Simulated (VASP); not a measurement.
# Sn4Pd (Ccce) in VASP: single point with r2SCAN+D3(BJ)

Aim: the single point of Sn4Pd with r2SCAN+D3(BJ).

All numbers are computed with VASP 6.6.1; they aren't measurements. Logs are shortened: lines on timing, memory, paths and dates and some standing lists are left out, and cuts for length are marked.

### Step 1. The cell of the first run

Symmetry: Ccce, No. 68, orthorhombic system. Conventional cell: a = 6.609 Å, b = 11.743 Å, c = 6.555 Å, α = 90.00°, β = 90.00°, γ = 90.00°. Within 3.9 Å of Sn (site symmetry 1) lie 2 Pd at 2.85 to 2.87 Å and 10 Sn at 3.09 to 3.80 Å. Within 3.8 Å of Pd (site symmetry 222) lie 8 Sn at 2.85 to 2.87 Å.

### Step 2. Single point, r2SCAN+D3(BJ)

POSCAR

```
Sn4Pd
1.0
    3.3045456167     -5.8713050115      0.0000000000
    3.3045456167      5.8713050115      0.0000000000
    0.0000000000      0.0000000000      6.5546113998
Sn Pd
8 2
Direct
    0.9579200000      0.7045400000      0.8301000000
    0.0420800000      0.2954600000      0.8301000000
    0.7045400000      0.9579200000      0.1699000000
    0.2954600000      0.0420800000      0.1699000000
    0.5420800000      0.7954600000      0.6699000000
    0.4579200000      0.2045400000      0.6699000000
    0.7954600000      0.5420800000      0.3301000000
    0.2045400000      0.4579200000      0.3301000000
    0.5000000000      0.5000000000      0.0000000000
    0.0000000000      0.0000000000      0.5000000000
```

INCAR.step1

```
PREC = Accurate
ENCUT = 520
ISMEAR = -1
SIGMA = 0.02
LREAL = F
LASPH = T
NELM = 100
NBANDS = 77
GGA = PE
ALGO = Normal
EDIFF = 1E-4
LWAVE = T
LCHARG = F
```

INCAR.step2

```
PREC = Accurate
ENCUT = 520
EDIFF = 1E-7
ISMEAR = -1
SIGMA = 0.02
LREAL = F
LASPH = T
NELM = 100
ALGO = Normal
ISIF = 2
LWAVE = F
LCHARG = F
METAGGA = R2SCAN
LMIXTAU = T
IVDW = 12
VDW_S6 = 1.0
VDW_S8 = 0.78981345
VDW_A1 = 0.49484001
VDW_A2 = 5.73083694
NBANDS = 77
ISTART = 1
```

KPOINTS

```
regular mesh
0
Gamma
  5 5 4
```

Potentials or basis: VASP PAW PBE potentials, release 64 (Sn_d, Pd).

Started as:

```console
cat potpaw_PBE.64/Sn_d/POTCAR potpaw_PBE.64/Pd/POTCAR > POTCAR
cp INCAR.step1 INCAR
mpirun -np 1 vasp_std > vasp.out
cp INCAR.step2 INCAR
mpirun -np 1 vasp_std > vasp.out
```

OUTCAR:

```text
PREC = Accurate
   ENCUT = 520
   EDIFF = 1E-7
   ISMEAR = -1
   LREAL = F
   LASPH = T
   NELM = 100
   ISIF = 2
   METAGGA = R2SCAN
   IVDW = 12
   ISTART = 1
 IVDW          = 12

 ion  position               nearest neighbor table
   1  0.958  0.705  0.830-  10 2.85   9 2.87   2 3.09   4 3.15   5 3.33   7 3.45   7 3.45   6 3.47
                             6 3.47   3 3.72   2 3.72
   2  0.042  0.295  0.830-  10 2.85   9 2.87   1 3.09   3 3.15   6 3.33   8 3.45   8 3.45   5 3.47
                             5 3.47   4 3.72   1 3.72
   3  0.705  0.958  0.170-  10 2.85   9 2.87   4 3.09   2 3.15   7 3.33   5 3.45   5 3.45   8 3.47
                             8 3.47   1 3.72   4 3.72
   4  0.295  0.042  0.170-  10 2.85   9 2.87   3 3.09   1 3.15   8 3.33   6 3.45   6 3.45   7 3.47
                             7 3.47   2 3.72   3 3.72
   5  0.542  0.795  0.670-   9 2.85  10 2.87   6 3.09   8 3.15   1 3.33   3 3.45   3 3.45   2 3.47
                             2 3.47   7 3.72   6 3.72
   6  0.458  0.205  0.670-   9 2.85  10 2.87   5 3.09   7 3.15   2 3.33   4 3.45   4 3.45   1 3.47
                             1 3.47   8 3.72   5 3.72
   7  0.795  0.542  0.330-   9 2.85  10 2.87   8 3.09   6 3.15   3 3.33   1 3.45   1 3.45   4 3.47
                             4 3.47   5 3.72   8 3.72
   8  0.205  0.458  0.330-   9 2.85  10 2.87   7 3.09   5 3.15   4 3.33   2 3.45   2 3.45   3 3.47
                             3 3.47   6 3.72   7 3.72
   9  0.500  0.500  0.000-   5 2.85   6 2.85   7 2.85   8 2.85   1 2.87   2 2.87   3 2.87   4 2.87

  10  0.000  0.000  0.500-   1 2.85   2 2.85   3 2.85   4 2.85   5 2.87   6 2.87   7 2.87   8 2.87

  LATTYP: Found a base centered orthorhombic cell.
 ALAT       =     6.6090912334
 B/A-ratio  =     1.7767359548
 C/A-ratio  =     0.9917568344

  Lattice vectors:

 A1 = (   3.3045456167,  -5.8713050115,   0.0000000000)
 A2 = (   3.3045456167,   5.8713050115,   0.0000000000)
 A3 = (   0.0000000000,   0.0000000000,   6.5546113998)

Analysis of symmetry for initial positions (statically):
=====================================================================
 Subroutine PRICEL returns:
 Original cell was already a primitive cell.

 Routine SETGRP: Setting up the symmetry group for a
 base centered orthorhombic supercell.

 Subroutine GETGRP returns: Found  8 space group operations
 (whereof  4 operations were pure point group operations)
 out of a pool of  8 trial point group operations.

The static configuration has the point symmetry D_2 .
 The point group associated with its full space group is D_2h.

Analysis of symmetry for dynamics (positions and initial velocities):
=====================================================================
 Subroutine PRICEL returns:
 Original cell was already a primitive cell.

 Routine SETGRP: Setting up the symmetry group for a
 base centered orthorhombic supercell.

 Subroutine GETGRP returns: Found  8 space group operations
 (whereof  4 operations were pure point group operations)
 out of a pool of  8 trial point group operations.

The dynamic configuration has the point symmetry D_2 .
 The point group associated with its full space group is D_2h.

 Subroutine INISYM returns: Found  8 space group operations
 (whereof  4 operations are pure point group operations),
 and found     1 'primitive' translations

----------------------------------------------------------------------------------------

                                     Primitive cell

  volume of cell :     254.3451

  direct lattice vectors                    reciprocal lattice vectors
     3.304545617 -5.871305011  0.000000000     0.151306733 -0.085159943  0.000000000
     3.304545617  5.871305011  0.000000000     0.151306733  0.085159943  0.000000000
     0.000000000  0.000000000  6.554611400     0.000000000  0.000000000  0.152564346

  length of vectors
     6.737376661  6.737376661  6.554611400     0.173625871  0.173625871  0.152564346

  position of ions in fractional coordinates (direct lattice)
     0.957920000  0.704540000  0.830100000
     0.042080000  0.295460000  0.830100000
     0.704540000  0.957920000  0.169900000
     0.295460000  0.042080000  0.169900000
     0.542080000  0.795460000  0.669900000
     0.457920000  0.204540000  0.669900000
     0.795460000  0.542080000  0.330100000
     0.204540000  0.457920000  0.330100000
     0.500000000  0.500000000  0.000000000
     0.000000000  0.000000000  0.500000000

  ion indices of the primitive-cell ions
   primitive index   ion index
                 1           1
                 2           2
                 3           3
                 4           4
                 5           5
                 6           6
                 7           7
                 8           8
                 9           9
                10          10

----------------------------------------------------------------------------------------

 KPOINTS: regular mesh

Automatic generation of k-mesh.
 Grid dimensions read from file:
 generate k-points for:    5    5    4

 Generating k-lattice:

  Cartesian coordinates                     Fractional coordinates (reciprocal lattice)
     0.030261347 -0.017031989  0.000000000     0.200000000  0.000000000  0.000000000
     0.030261347  0.017031989  0.000000000     0.000000000  0.200000000  0.000000000
     0.000000000  0.000000000  0.038141086     0.000000000  0.000000000  0.250000000

  Length of vectors
     0.034725174  0.034725174  0.038141086

  Shift w.r.t. Gamma in fractional coordinates (k-lattice)
     0.000000000  0.000000000  0.000000000

 Subroutine IBZKPT returns following result:
 ===========================================

 Found     27 irreducible k-points:

 Following reciprocal coordinates:
            Coordinates               Weight
  0.000000  0.000000  0.000000      1.000000
  0.200000 -0.000000  0.000000      4.000000
  0.400000 -0.000000  0.000000      4.000000
  0.200000  0.200000  0.000000      2.000000
  0.400000  0.200000  0.000000      4.000000
 -0.400000  0.200000  0.000000      4.000000
[... 16 lines left out ...]
  0.400000  0.200000  0.500000      4.000000
 -0.400000  0.200000  0.500000      4.000000
 [... further k-points ...]
   k-points           NKPTS =     27   k-points in BZ     NKDIM =     27   number of bands    NBANDS=     77
   number of dos      NEDOS =    301   number of ions     NIONS =     10
   total plane-waves  NPLWV = 125000
   dimension x,y,z NGX =    50 NGY =   50 NGZ =   50
   dimension x,y,z NGXF=   100 NGYF=  100 NGZF=  100
   ions per type =               8   2
   NGX,Y,Z   is equivalent  to a cutoff of  12.34, 12.34, 12.68 a.u.
   NGXF,Y,Z  is equivalent  to a cutoff of  24.68, 24.68, 25.36 a.u.
 SYSTEM =  unknown system
   PREC   = accura    normal or accurate (medium, high low for compatibility)
   ISTART =      1    job   : 0-new  1-cont  2-samecut
   ICHARG =      0    charge: 1-file 2-atom 10-const
   ISPIN  =      1    spin polarized calculation?
   LNONCOLLINEAR =      F non collinear calculations
   LSORBIT =      F    spin-orbit coupling
   LASPH  =      T    aspherical Exc in radial PAW
   ENCUT  =  520.0 eV  38.22 Ry    6.18 a.u.  12.53 12.53 12.19*2*pi/ulx,y,z
   NELM   =    100;   NELMIN=  2; NELMDL=  0     # of ELM steps
   EDIFF  = 0.1E-06   stopping-criterion for ELM
   LREAL  =      F    real-space projection
   EDIFFG = 0.1E-05   stopping-criterion for IOM
   NSW    =      0    number of steps for IOM
   IBRION =     -1    ionic relax: 0-MD 1-quasi-New 2-CG
   NFREE  =      0    steps in history (QN), initial steepest desc. (CG)
   ISIF   =      2    stress and relaxation
   ISYM   =      2    0-nonsym 1-usesym 2-fastsym
   POTIM  = 0.5000    time-step for ionic-motion
   TEBEG  =    0.0;   TEEND  =   0.0 temperature during run
   PSTRESS=    0.0 pullay stress
   NELECT =     132.0000    total number of electrons
   NUPDOWN=      -1.0000    fix difference up-down
   EMIN   =  10.00;   EMAX   =-10.00  energy-range for DOS
   EFERMI =   0.00;   METHOD = LEGACY
   ISMEAR =    -1;   SIGMA  =   0.02  broadening in eV -4-tet -1-fermi 0-gaus
   EFERMI_NEDOS =   21; number of points for ismear=-14 and -15
   IALGO  =     38    algorithm
   IMIX   =      4    mixing-type and parameters
     AMIX     =   0.40;   BMIX     =  1.00
     AMIX_MAG =   1.60;   BMIX_MAG =  1.00
  volume/ion in A,a.u.               =      25.43       171.64
  Fermi-wavevector in a.u.,A,eV,Ry     =   1.315604  2.486130 23.549136  1.730813
  Thomas-Fermi vector in A             =   2.445774
   LORBIT       =      0    0 simple, 1 ext, 2 COOP (PROOUT), +10 PAW based schemes
   METAGGA = R2SCAN    functional components
   LHFCALC =     F    Hartree Fock is set to
   AEXX    =    0.0000 exact exchange contribution
   IVDW    =    12    specifies the selected vdW correction
   LEPSILON=     F    determine dielectric tensor
   LRPA    =     F    only Hartree local field effects (RPA)
 non-spin polarized calculation
  energy-cutoff  :      520.00
  volume of cell :      254.35
 maximum number of plane-waves:      6901
 NGX is ok and might be reduce to    50
   NGX = 25   NGY = 25   NGZ = 25

 number of electron     131.9999993 magnetization

 Free energy of the ion-electron system (eV)
  ---------------------------------------------------
  ext. energy  EPLUGINS =         0.00000000
  ---------------------------------------------------
  free energy    TOTEN  =      -245.19053355 eV

  energy without entropy =     -245.18508934  energy(sigma->0) =     -245.18781144

 E-fermi :   7.7632     XC(G=0): -11.3516

 val. band max:        7.7544547544   @ k =   0.2000  -0.0000   0.0000
 cond. band min:       7.7659500611   @ k =   0.4000   0.2000   0.5000
 fundamental gap:      0.0114953067
 Fermi energy:         7.7631982681

 k-point     1 :       0.0000    0.0000    0.0000
  band No.  band energies     occupation
      1     -14.4002      2.00000
      2     -14.3946      2.00000
      3     -14.3775      2.00000
      4     -14.3550      2.00000
      5     -14.3430      2.00000
      6     -14.3398      2.00000
[... 69 lines left out ...]
     76      12.9915      0.00000
     77      13.0938      0.00000
[... 1838 lines left out ...]
     76      11.6060      0.00000
     77      12.0292      0.00000

 [... further k-points ...]

------------------------ aborting loop because EDIFF is reached ----------------------------------------

 Edisp (eV)   -1.92106

 E8    (eV) :    -0.7275

  FORCE on cell =-STRESS in cart. coord.  units (eV):
  Direction    XX          YY          ZZ          XY          YZ          ZX
  --------------------------------------------------------------------------------------
  -------------------------------------------------------------------------------------
  Total      -8.59566    -6.80011    -7.50196     0.00000     0.00000     0.00000
  in kB     -54.14603   -42.83546   -47.25656     0.00000     0.00000     0.00000
  external pressure =      -48.08 kB  Pullay stress =        0.00 kB

 VOLUME and BASIS-vectors are now :
 -----------------------------------------------------------------------------
  energy-cutoff  :      520.00
  volume of cell :      254.35
      direct lattice vectors                 reciprocal lattice vectors
     3.304545617 -5.871305011  0.000000000     0.151306733 -0.085159943  0.000000000
     3.304545617  5.871305011  0.000000000     0.151306733  0.085159943  0.000000000
     0.000000000  0.000000000  6.554611400     0.000000000  0.000000000  0.152564346

 POSITION                                       TOTAL-FORCE (eV/Angst)
 -----------------------------------------------------------------------------------
      5.49367     -1.48767      5.44098        -0.111561      0.205884     -0.022668
      1.11542      1.48767      5.44098         0.111561     -0.205884     -0.022668
      5.49367      1.48767      1.11363        -0.111561     -0.205884      0.022668
      1.11542     -1.48767      1.11363         0.111561      0.205884      0.022668
      4.41996      1.48767      4.39093         0.111561     -0.205884      0.022668
      2.18913     -1.48767      4.39093        -0.111561      0.205884      0.022668
      4.41996     -1.48767      2.16368         0.111561      0.205884     -0.022668
      2.18913      1.48767      2.16368        -0.111561     -0.205884     -0.022668
      3.30455      0.00000      0.00000        -0.000000     -0.000000      0.000000
      0.00000      0.00000      3.27731        -0.000000     -0.000000      0.000000
 -----------------------------------------------------------------------------------
    total drift:                               -0.000000     -0.000000      0.000000

  FREE ENERGIE OF THE ION-ELECTRON SYSTEM (eV)
  ---------------------------------------------------
  free  energy   TOTEN  =      -247.1115903808 eV

  energy  without entropy=     -247.1061461792  energy(sigma->0) =     -247.10886828
```

Run time: 68 min. Hardware: 1 thread of Oxide Virtual Turin-like, shared host; peak memory 0.59 GiB.

What came out:

* Free energy: -247.1116 eV
* Pressure: -4.8 GPa
* Largest force: 0.235 eV/Å
* Band gap on the k mesh: zero (bands 66 and 67 overlap by 0.65 eV)
* Dispersion energy per atom: -0.192 eV

Forces on the atoms (eV/Å):
```
Sn  -0.112  0.206 -0.023
Sn   0.112 -0.206 -0.023
Sn  -0.112 -0.206  0.023
Sn   0.112  0.206  0.023
Sn   0.112 -0.206  0.023
Sn  -0.112  0.206  0.023
Sn   0.112  0.206 -0.023
Sn  -0.112 -0.206 -0.023
Pd   0.000  0.000  0.000
Pd   0.000  0.000  0.000
```

Levels at points of the mesh, in eV from the Fermi level:
```tsv
k point	band 63	band 64	band 65	band 66	band 67	band 68	band 69	band 70
(0.00, 0.00, 0.00)	-1.84	-1.83	-0.79	-0.35	-0.23	-0.16	0.23	0.48
(0.00, 0.00, 0.50)	-2.34	-2.34	-0.92	-0.92	2.58	2.58	2.89	2.89
```

Caveat: the cell stands under tension; the PAW data sets were made with another functional, which shifts forces and pressure a little; spin-orbit coupling is left out, which moves the levels of the heavy elements.
